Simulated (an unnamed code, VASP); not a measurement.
# TiS2 in two plane-wave programs, part 2 of 2

One calculation is typed for both programs; each brings its own data sets. How far apart do they land? The structure shown is the start of the unnamed-code relaxation below; VASP solves that cell, so the two are compared at the walk's first step.

VASP 6.6.1 and the unnamed code.

So far. Step 3 (VASP: single point, PBE with D3(BJ), start cell, pair 1): The run ends at a pressure of 3.31 GPa, with forces up to 0.20 eV/Å.

### 6. VASP: single point, PBE with D3(BJ), start cell, pair 2

Level of this step: PBE with D3(BJ), no spin polarisation; plane waves and PAW (S, Ti_sv) (VASP).

The same cell, functional, mesh and smearing now go to VASP, with its own data sets.

Input file INCAR:

```
SYSTEM = TiS2
PREC = Accurate
ENCUT = 400
EDIFF = 1E-06
NELM = 120
ISMEAR = 1
SIGMA = 0.2
LREAL = .FALSE.
ALGO = Normal
GGA = PE
IVDW = 12
NBANDS = 18
LASPH = .TRUE.
LORBIT = 11
LWAVE = .FALSE.
LCHARG = .FALSE.
ISIF = 2
GGA_COMPAT = .FALSE.
KPAR = 2
```

Input file POSCAR:

```
TiS2
1.0
    3.3269530000      0.0000000000      0.0000000000
   -1.6634760000      2.8812250000      0.0000000000
    0.0000000000      0.0000000000      5.5231440000
S Ti
2 1
Direct
    0.3333332910      0.6666667824      0.2585194230
    0.6666664084      0.3333332176      0.7414805770
    0.0000000000      0.0000000000      0.0000000000
```

Input file KPOINTS:

```
Automatic mesh
0
Gamma
15 15 8
0 0 0
```

Potentials, in the order of the species: S and Ti_sv (PBE family, release 64).

The run is started by

```console
mpirun -np 2 vasp_std
```

Numbers of over 12 decimals in the logs are rounded to 6 here.

Output:

```text
[... set-up lines as in an earlier step ...]
 entering main loop
       N       E                     dE             d eps       ncg     rms          rms(c)
DAV:   1     0.187241711193E+03    0.18724E+03   -0.10271E+04  6930   0.114E+03
DAV:   2    -0.607720876308E+01   -0.19332E+03   -0.18806E+03  7580   0.321E+02
DAV:   3    -0.226879630577E+02   -0.16611E+02   -0.16182E+02  9486   0.933E+01
DAV:   4    -0.232914910567E+02   -0.60353E+00   -0.60247E+00  9232   0.166E+01
[...]
DAV:  13    -0.198367392237E+02   -0.19515E-04   -0.16606E-04  7878   0.966E-02    0.521E-02
DAV:  14    -0.198367198002E+02    0.19423E-04   -0.69514E-05  9178   0.536E-02    0.112E-02
DAV:  15    -0.198367199766E+02   -0.17640E-06   -0.19935E-06  5844   0.115E-02
   1 F= -.21090862E+02 E0= -.21091484E+02  d E =0.186756E-02
```

Parts of OUTCAR (step 6):

```text
 Edisp (eV)   -1.25414

  Total       0.76828     0.76828     0.48802     0.00000     0.00000     0.00000
  in kB      23.24986    23.24985    14.76847     0.00000     0.00000     0.00000
  external pressure =       20.42 kB  Pullay stress =        0.00 kB

 POSITION                                       TOTAL-FORCE (eV/Angst)
 -----------------------------------------------------------------------------------
     -0.00000      1.92082      1.42784        -0.000000      0.000000      0.196317
      1.66348      0.96041      4.09530         0.000000     -0.000000     -0.196317
      0.00000      0.00000      0.00000         0.000000      0.000000      0.000000
 -----------------------------------------------------------------------------------
    total drift:                                0.000486     -0.000000     -0.000000

  FREE ENERGIE OF THE ION-ELECTRON SYSTEM (eV)
  ---------------------------------------------------
  free  energy   TOTEN  =       -21.0908617702 eV

  energy  without entropy=      -21.0927293352  energy(sigma->0) =      -21.09148429

[... 1 part as in an earlier step ...]

[... 2 further parts left out ...]
[key lines of the parts left out:]
E-fermi :   6.3523
```

The run ends at a pressure of 2.04 GPa, with forces up to 0.20 eV/Å.

### 7. Comparison

Forces (eV/Å; atoms numbered as in POSCAR):

```tsv
atom	unnamed code x, y, z	VASP x, y, z
S1	0.000, 0.000, 0.185	0.000, 0.000, 0.196
S2	0.000, 0.000, -0.185	0.000, 0.000, -0.196
Ti3	0.000, 0.000, 0.000	0.000, 0.000, 0.000
```

The forces differ by 5.5 meV/Å r.m.s., which is 5.9 % of the r.m.s. force of 0.093 eV/Å (both taken over all components).

### 8. The unnamed code: relaxation, PBE with D3(BJ)

The two programs are compared at the cell with which this relaxation starts, whose forces are those of its first step. The cell compared in this pair holds 57.77 Å³, against 52.94 Å³ for the pair before.

The structure compared here is the start of the unnamed-code relaxation; VASP solves that cell, so the two are compared at the walk's first step.

Input file input.yaml:

```yaml
crystal:
  lattice:
    - [3.4949804533, 0.0, 0.0]
    - [-1.7474902266, 3.0267418583, 0.0]
    - [0.0, 0.0, 5.4615588625]
  atoms:
    - { symbol: S, position: [0.3333333333, 0.6666666667, 0.2538431918] }
    - { symbol: S, position: [0.6666666667, 0.3333333333, 0.7461568082] }
    - { symbol: Ti, position: [0.0, 0.0, 0.0] }
kpoints:
  mp_grid: { grid: [15, 15, 8] }
hamiltonian:
  xc: pbe
  dispersion: d3bj
  pseudopotentials: { kind: paw, paw: { folder: soft_1 } }
scf:
  occupations: { method: methfessel_paxton, width: 0.2 }
output:
  forces: true
  stress: true
  eigenvalues: true
relax:
  adjacent_minimum: "off"
  f_tol: 0.001
  max_steps: 60
  cell: { stress_tol: 0.01, fix: [a, b, gamma] }
```

The run is started by

```console
dft run input.yaml --threads 4 --pin off --max-ram 10240MiB --backend cpu --events-out ev --progress --plain --runs-dir out
```

Output:

```text
[...]
Crystal: 3 atoms, lattice volume = 57.775 Å³
Basis set: ecut = 420 eV, 1105 PW (Γ), exchange–correlation on 48×48×80 points (8 copies of the dense FFT grid, shifted against one another)
Bands: 16, of which v1, the nominal top of the filled ones, is band 12 counted from 1 (11 counted from 0)
Symmetry: 12 space group operations
[...]
k-points: 192 of 1800
[...]
cell:  # Å, volume = 57.5426 Å³
    - [3.494980, -2.8867526908100877e-11, 5.193329006022155e-19]
    - [-1.747490, 3.026742, 5.193329006096361e-19]
    - [8.1155452621447915e-19, 1.4056536725025437e-18, 5.439629]
  atoms:
    - { symbol: S, position: [0.333333, 0.666667, 0.252304] }
    - { symbol: S, position: [0.666667, 0.333333, 0.747696] }
    - { symbol: Ti, position: [0, 0, 2.1174949248619798e-19] }
[key lines of the parts left out:]
SCF converged after 7 iterations
Free energy (F): -4308.755411 eV
Fermi energy:    7.926277 eV
P = ⅓ Tr σ = -4.0618 GPa (-40.618 kbar)
```

Wall time 25 s (4 threads of Intel Xeon at 2.50GHz (Skylake/Cascade Lake), shared host); peak memory 0.51 GiB.

### 9. VASP: single point, PBE with D3(BJ), start cell, pair 3

The same cell, functional, mesh and smearing now go to VASP, with its own data sets.

INCAR is that of step 6.

Input file POSCAR:

```
TiS2
1.0
    3.4949800000      0.0000000000      0.0000000000
   -1.7474900000      3.0267420000      0.0000000000
    0.0000000000      0.0000000000      5.4615590000
S Ti
2 1
Direct
    0.3333333333      0.6666666667      0.2538432708
    0.6666666667      0.3333333333      0.7461567292
    0.0000000000      0.0000000000      0.0000000000
```

KPOINTS is that of step 6.

The run is started by

```console
mpirun -np 2 vasp_std
```

Output:

```text
[... set-up lines as in an earlier step ...]
 entering main loop
       N       E                     dE             d eps       ncg     rms          rms(c)
DAV:   1     0.185193059839E+03    0.18519E+03   -0.10134E+04  6912   0.111E+03
DAV:   2    -0.627938626544E+01   -0.19147E+03   -0.18616E+03  7502   0.316E+02
DAV:   3    -0.233370991614E+02   -0.17058E+02   -0.16818E+02  9734   0.936E+01
DAV:   4    -0.239064151807E+02   -0.56932E+00   -0.56846E+00  9288   0.162E+01
[...]
DAV:  15    -0.198641667850E+02   -0.15196E-05   -0.59072E-06  7728   0.227E-02    0.927E-03
DAV:  16    -0.198641657282E+02    0.10568E-05   -0.60726E-06  6654   0.166E-02    0.169E-03
DAV:  17    -0.198641657683E+02   -0.40025E-07   -0.45573E-07  4196   0.400E-03
   1 F= -.21010911E+02 E0= -.21012414E+02  d E =0.450804E-02
```

From OUTCAR (step 9):

```text
 Edisp (eV)   -1.14675

  Total      -2.48176    -2.48176    -0.47922     0.00000     0.00000    -0.00000
  in kB     -68.82288   -68.82291   -13.28941     0.00000     0.00000    -0.00000
  external pressure =      -50.31 kB  Pullay stress =        0.00 kB

 POSITION                                       TOTAL-FORCE (eV/Angst)
 -----------------------------------------------------------------------------------
     -0.00000      2.01783      1.38638        -0.000000     -0.000000     -0.145893
      1.74749      1.00891      4.07518         0.000000      0.000000      0.145893
      0.00000      0.00000      0.00000         0.000000      0.000000     -0.000000
 -----------------------------------------------------------------------------------
    total drift:                               -0.000000     -0.000000      0.000000

  FREE ENERGIE OF THE ION-ELECTRON SYSTEM (eV)
  ---------------------------------------------------
  free  energy   TOTEN  =       -21.0109114481 eV

  energy  without entropy=      -21.0154194927  energy(sigma->0) =      -21.01241413

[... 1 part as in an earlier step ...]

[... 2 further parts left out ...]
[key lines of the parts left out:]
E-fermi :   5.5200
```

The run ends at a pressure of -5.03 GPa, with forces up to 0.15 eV/Å.

### 10. Side by side

Forces (eV/Å; atoms numbered as in POSCAR):

```tsv
atom	unnamed code x, y, z	VASP x, y, z
S1	0.000, 0.000, -0.159	0.000, 0.000, -0.146
S2	0.000, 0.000, 0.159	0.000, 0.000, 0.146
Ti3	0.000, 0.000, 0.000	0.000, 0.000, 0.000
```

The forces differ by 6.2 meV/Å r.m.s., which is 9.1 % of the r.m.s. force of 0.069 eV/Å (both taken over all components).

### 11. Results

* r.m.s. force difference (single point, PBE with D3(BJ), start cell, pair 1): 5.3 meV/Å
* r.m.s. force difference (single point, PBE with D3(BJ), start cell, pair 2): 5.5 meV/Å
* r.m.s. force difference (single point, PBE with D3(BJ), start cell, pair 3): 6.2 meV/Å

What this shows: The r.m.s. force difference is 6.2 meV/Å (single point, PBE with D3(BJ), start cell, pair 3), within the 12 meV/Å picked in this series as the mark of a large difference. 12 further pairs of this series are not shown here. How closely two codes agree says nothing of how well the functional describes the real material.

[Lines on the potential files, build, host, timing and source positions are cut from VASP's logs without a mark.]

[Logs are printed without paths, hosts, clocks, repeated set-up lines and the standing remarks that a program may print on its own settings, such as how far it seeks lower states.]

[Hosts, paths, dates, database ids (printed as entryN), source tags and the programs' standing remarks are cut or masked in the printed files.]

[VASP runs that did not converge can be left out without a line of their own.]
